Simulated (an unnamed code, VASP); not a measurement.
# Cross-check of ZrO2 between VASP and the unnamed code

One calculation is typed for both programs; each brings its own data sets. How far apart do they land? The structure shown is the end of the unnamed-code relaxation below.

Program: the unnamed code. Level of theory: plane waves, with VASP 6.6.1 beside it; PBEsol. Results are calculated unless marked as measured.

**1. The structure**

Symmetry: Pca2_1, No. 29, orthorhombic system. The conventional cell has a = 5.152 Å, b = 4.949 Å, c = 5.142 Å, α = 90.00°, β = 90.00°, γ = 90.00°. Nearest to Zr lie 7 O at 2.02 to 2.22 Å. O has 3 Zr at 2.02 to 2.17 Å nearest. O has 4 Zr at 2.11 to 2.22 Å nearest. Farther neighbours and most contacts between anions are not listed.

**2. The unnamed code: relaxation, PBEsol**

The unnamed code runs on its PAW soft_1 files.

This run makes the geometry at which the two programs are then compared.

Input file input.yaml:

```yaml
crystal:
  lattice:
    - [5.15156502, 0.0, 0.0]
    - [0.0, 4.94921658, 0.0]
    - [0.0, 0.0, 5.13135612]
  atoms:
    - { symbol: Zr, position: [0.9687236, 0.7328301, 0.7526781] }
    - { symbol: Zr, position: [0.0312764, 0.2671699, 0.2526781] }
    - { symbol: Zr, position: [0.4687236, 0.2671699, 0.7526781] }
    - { symbol: Zr, position: [0.5312764, 0.7328301, 0.2526781] }
    - { symbol: O, position: [0.6328833, 0.9300573, 0.8914035] }
    - { symbol: O, position: [0.3671167, 0.0699427, 0.3914035] }
    - { symbol: O, position: [0.1328833, 0.0699427, 0.8914035] }
    - { symbol: O, position: [0.8671167, 0.9300573, 0.3914035] }
    - { symbol: O, position: [0.7681275, 0.4618931, 0.9999184] }
    - { symbol: O, position: [0.2318725, 0.5381069, 0.4999184] }
    - { symbol: O, position: [0.2681275, 0.5381069, 0.9999184] }
    - { symbol: O, position: [0.7318725, 0.4618931, 0.4999184] }
kpoints:
  mp_grid: { grid: [5, 6, 6] }
scf:
  occupations: { method: fermi_dirac, width: 0.02 }
hamiltonian:
  xc: pbesol
  pseudopotentials: { kind: paw, paw: { folder: soft_1 }, xc_functional: pbe }
basis:
  ecutwfc: 600
output:
  forces: true
  stress: true
relax:
  f_tol: 0.005
  max_steps: 70
  cell: { stress_tol: 0.02, p_target: 0, fix: [a, b, alpha, beta, gamma] }
```

Started as:

```bash
> dft run input.yaml --threads 4 --pin off --max-ram 10240MiB --backend cpu --events-out ev --progress --plain --runs-dir out
```

Numbers of over 12 decimals in the logs are rounded to 6 here.

The log of the run:

```text
Engine: dft, aarch64-unknown-linux-gnu
Pseudopotentials: kind: paw
Pseudopotential: Zr, paw, valence charge 12, recommended cutoff 420 eV (normal), soft_1/Zr.paw
Pseudopotential: O, paw, valence charge 6, recommended cutoff 420 eV (normal), soft_1/O.paw
Functional definition: PBEsol
  exchange = pbesol_x
  correlation = pbesol_c
Crystal: 12 atoms, lattice volume = 130.830 Å³
Basis set: ecut = 600 eV, 4367 PW (Γ), exchange–correlation on 90×80×90 points (8 copies of the dense FFT grid, shifted against one another)
Bands: 60, of which v1, the nominal top of the filled ones, is band 48 counted from 1 (47 counted from 0)
Symmetry: 4 space group operations
Space group: Pca21 (ITA 29), of the structure as read, at distance tolerance 5.1e-5 Å
k-points: 48 of 180 (time reversal used)
Non-local potential: Zr, projectors of the file, l = 0: 3, l = 1: 2, l = 2: 2, l = 3: 1
Non-local potential: O, projectors of the file, l = 0: 2, l = 1: 2, l = 2: 1
PAW form: soft (Blöchl's): semilocal exchange-correlation on the pseudo side does not see the compensation charge
PAW frozen core: Zr, regenerated for the run's functional, and the local potential with it (the file was generated under x = pbe(κ = 0.804, μ = 0.219515), c = pbe(β = 0.066725))
PAW frozen core: O, regenerated for the run's functional, and the local potential with it (the file was generated under x = pbe(κ = 0.804, μ = 0.219515), c = pbe(β = 0.066725))
PAW one-centre angular grid: Zr, 590 points (default); XC on 64 Gauss nodes
PAW one-centre angular grid: O, 110 points (default); XC on 64 Gauss nodes
Initial density: superposition of atomic densities (chi_scale 0.1, normalization cell, long waves kept (reshape's long-wave potential 0.01 eV rms))
Initial wavefunctions: pseudopotential atomic-orbital guess
Functional: x = pbesol(κ = 0.804, μ = 0.123457), c = pbesol(β = 0.046)
SCF iter   1: F=—  HF=-21023.213220 eV  |F-HF|=—  |Δ(HF+E_count)|=         —  Δρ=5.53e-2  dr2=3.41e0  ethr=3.10e-3  ⟨swp⟩=6.1  Hψ=10839  notcnv=0  defer=1
preconditioner: auto → Resta (q_TF=auto, 2.591 Å⁻¹)  ε∞=4.2  [insulator: Δε(μ)=3.853 eV  Ē_g=16.963 eV  σ=0.020 eV  W_gap=1.00  n_scr=32 (ndim 8)  ℏωp=30.5 eV  f_vac=0.000  D(μ)=0.00/eV (n_scr^D=0)  ε∞_Penn≈4.2]
SCF iter   2: F=—  HF=-21022.948971 eV  |F-HF|=—  |Δ(HF+E_count)|=   2.64e-1  Δρ=3.24e-2  dr2=1.04e0  ethr=3.10e-3  ⟨swp⟩=3.0  Hψ=5079  notcnv=0  defer=260
SCF iter   3: F=—  HF=-21022.906276 eV  |F-HF|=—  |Δ(HF+E_count)|=   4.27e-2  Δρ=1.42e-2  dr2=2.75e-1  ethr=1.08e-3  ⟨swp⟩=2.2  Hψ=4121  notcnv=0  defer=260
SCF iter   4: F=—  HF=-21022.856676 eV  |F-HF|=—  |Δ(HF+E_count)|=   4.96e-2  Δρ=3.08e-3  dr2=8.44e-3  ethr=2.86e-4  ⟨swp⟩=2.0  Hψ=4586  notcnv=0  defer=260
SCF iter   5: F=—  HF=-21022.861828 eV  |F-HF|=—  |Δ(HF+E_count)|=   5.15e-3  Δρ=7.31e-4  dr2=6.07e-4  ethr=8.79e-6  ⟨swp⟩=2.0  Hψ=4212  notcnv=0  defer=260
SCF iter   6: F=—  HF=-21022.861970 eV  |F-HF|=—  |Δ(HF+E_count)|=   1.42e-4  Δρ=5.35e-4  dr2=3.07e-4  ethr=6.32e-7  ⟨swp⟩=2.0  Hψ=4189  notcnv=0  defer=260
SCF iter   7: F=—  HF=-21022.861945 eV  |F-HF|=—  |Δ(HF+E_count)|=   2.45e-5  Δρ=1.60e-4  dr2=2.81e-5  ethr=3.20e-7  ⟨swp⟩=2.0  Hψ=3533  notcnv=0  defer=260
SCF iter   8: F=—  HF=-21022.861778 eV  |F-HF|=—  |Δ(HF+E_count)|=   1.67e-4  Δρ=3.94e-5  dr2=1.65e-6  ethr=2.93e-8  ⟨swp⟩=2.0  Hψ=3751  notcnv=0  defer=260
SCF iter   9: F=-21022.861779 eV  HF=-21022.861779 eV  |F-HF|=2.00e-9  |Δ(HF+E_count)|=   2.96e-7  Δρ=4.70e-6  dr2=2.59e-8  ethr=1.04e-10  ⟨swp⟩=3.1  Hψ=11567  notcnv=0
SCF 1 converged in 9 iterations: F = -21022.861779 eV  dr2 = 2.59e-8
  greatest PAW one-centre occupation: 0.996 electrons in one spin orbital (limit 2), on the Zr atom at site 1 (counted from 0), in its partial waves of l = 0
relax step   1: F+E_penalty+E_count = -21022.86177878 eV  Δ(F+E_penalty+E_count) = +0.000e0 eV  max|allowed force component| = 2.313e-1 eV/Å  Δτ_max = 0.0000 Å  P = +7.892 GPa  Ω = 130.830 Å³  fix = [a, b, alpha, beta, gamma]  reactions: a +10.971, b +11.266 GPa  (9 SCF iters, dr2 threshold 1.00e-7 eV, accepted)
[...]
relax step   3: F+E_penalty+E_count = -21022.87637313 eV  Δ(F+E_penalty+E_count) = -3.622e-3 eV  max|allowed force component| = 6.683e-2 eV/Å  Δτ_max = 0.0053 Å  P = +6.373 GPa  Ω = 131.330 Å³  energy of the carried Pulay correction = -4.746e-5 eV  fix = [a, b, alpha, beta, gamma]  reactions: a +9.925, b +9.511 GPa  (4 SCF iters, dr2 threshold 7.55e-7 eV, accepted)
[...]
relax step   4: F+E_penalty+E_count = -21022.88009838 eV  Δ(F+E_penalty+E_count) = -3.725e-3 eV  max|allowed force component| = 2.818e-2 eV/Å  Δτ_max = 0.0239 Å  P = +6.203 GPa  Ω = 131.194 Å³  energy of the carried Pulay correction = -3.457e-5 eV  fix = [a, b, alpha, beta, gamma]  reactions: a +9.659, b +9.202 GPa  (7 SCF iters, dr2 threshold 2.79e-7 eV, accepted)
[...]
relax step   5: F+E_penalty+E_count = -21022.88067350 eV  Δ(F+E_penalty+E_count) = -5.751e-4 eV  max|allowed force component| = 3.226e-3 eV/Å  Δτ_max = 0.0056 Å  P = +6.337 GPa  Ω = 131.098 Å³  energy of the carried Pulay correction = -2.545e-5 eV  fix = [a, b, alpha, beta, gamma]  reactions: a +9.811, b +9.216 GPa  (5 SCF iters, dr2 threshold 1.60e-7 eV, accepted)
[...]
relax step   6: F+E_penalty+E_count = -21022.88070065 eV  Δ(F+E_penalty+E_count) = -2.714e-5 eV  max|allowed force component| = 3.235e-3 eV/Å  Δτ_max = 0.0000 Å  P = +6.337 GPa  Ω = 131.098 Å³  fix = [a, b, alpha, beta, gamma]  reactions: a +9.811, b +9.216 GPa  stress off target by 1.67e-2 GPa on what of the cell is left free  SCF on the basis re-selected at this cell (its energy is not comparable with the rows above)  (6 SCF iters)
basis re-selected at this cell: Δ(F+E_penalty+E_count) = -2.714e-5 eV, ΔP = -0.000 GPa vs the last step (what re-selecting the basis moved, of the pressure what is left beyond the Pulay correction that the steps carried, after the strain that the cell walked since its last selection, with what the two solves' SCF thresholds leave and, on support functions, any second-order correction that the steps lacked; it is no m [...]
SCF converged after 6 iterations
Free energy (F): -21022.880701 eV
Harris-Foulkes:  -21022.880701 eV  (|F-HF|=7.28e-12)
Internal energy: -21022.880701 eV  (E = F + TS)
E sigma→0 (E₀):  -21022.880701 eV
Fermi energy:    13.503844 eV
--- Per-component energies (eV) ---
  E_band       = -261.820869
  E_kinetic    = 2627.102689
  E_local      = -4499.231767  (includes V_loc(G=0)·N_el)
  E_nonlocal   = 716.766648
  E_hartree    = 1544.110180
  E_xc         = -1189.993807
  E_vxc        = -1468.230382  (∫ρ·V_xc dr)
  E_paw        = -12893.740470  (= ΣΔE_a)
  E_vpaw       = -726.449880  (= ΣTr[D̂ρ^β])
  E_aug_tail   = 0.001532  (compensation charges beyond the density's cutoff)
  E_ewald      = -7328.840892
  E_core_change = 0.945187  (= ΣΔE_core)
  E_smearing   = -0.000000  (= −TS)
  E_closure    = 0.000000  (closes the sum)
  Σ components = -21022.880701   (vs F -21022.880701, Δ=0.00e0)
--- Forces (eV/Å), atoms counted from 1 ---
  atom   1  Zr    -0.00304747     0.00184052     0.00177891
  atom   2  Zr     0.00304747    -0.00184052     0.00177891
  atom   3  Zr    -0.00304747    -0.00184052     0.00177891
  atom   4  Zr     0.00304747     0.00184052     0.00177891
  atom   5  O      0.00158465     0.00049421     0.00018442
  atom   6  O     -0.00158465    -0.00049421     0.00018442
  atom   7  O      0.00158465    -0.00049421     0.00018442
  atom   8  O     -0.00158465     0.00049421     0.00018442
  atom   9  O     -0.00132282    -0.00323473    -0.00196338
  atom  10  O      0.00132282     0.00323473    -0.00196338
  atom  11  O     -0.00132282     0.00323473    -0.00196338
  atom  12  O      0.00132282    -0.00323473    -0.00196338
  max |Σ_I F_I| component: 1.75e-7 eV/Å
--- Stress (GPa, compression-positive) ---
        9.810943      -0.000000      -0.000000
       -0.000000       9.215610       0.000000
       -0.000000       0.000000      -0.016666
  P = ⅓ Tr σ = 6.3366 GPa (63.366 kbar)
--- Relaxed structure (5 steps of the walk, 5 accepted, 1 SCFs on fresh bases) ---
  F+E_penalty+E_count = -21022.88070065 eV   max|allowed force component| = 3.235e-3 eV/Å   (the final SCF, on the basis selected at the relaxed cell)
  cell:  # Å, volume = 131.0981 Å³
    - [5.15156502, 0, 0]
    - [0, 4.94921658, 0]
    - [0, 0, 5.141865]
  atoms:
    - { symbol: Zr, position: [0.967738, 0.730879, 0.754087] }
    - { symbol: Zr, position: [0.032262, 0.269121, 0.254087] }
    - { symbol: Zr, position: [0.467738, 0.269121, 0.754087] }
    - { symbol: Zr, position: [0.532262, 0.730879, 0.254087] }
    - { symbol: O, position: [0.629403, 0.925409, 0.888151] }
    - { symbol: O, position: [0.370597, 0.074591, 0.388151] }
    - { symbol: O, position: [0.129403, 0.074591, 0.888151] }
    - { symbol: O, position: [0.870597, 0.925409, 0.388151] }
    - { symbol: O, position: [0.762757, 0.456584, 1.001762] }
    - { symbol: O, position: [0.237243, 0.543416, 0.501762] }
    - { symbol: O, position: [0.262757, 0.543416, 1.001762] }
    - { symbol: O, position: [0.737243, 0.456584, 0.501762] }
```

Together with a second run for the bands (not shown), it took 1.7 min on 4 threads of Arm Neoverse V1, shared host.

(Continued in part 2 of 3.)

[Lines on the potential files, build, host, timing and source positions are cut from VASP's logs without a mark.]

[Logs are printed without paths, hosts, clocks, repeated set-up lines and the standing remarks that a program may print on its own settings, such as how far it seeks lower states.]

[Hosts, paths, dates, database ids (printed as entryN), source tags and the programs' standing remarks are cut or masked in the printed files.]

[VASP runs that did not converge can be left out without a line of their own.]
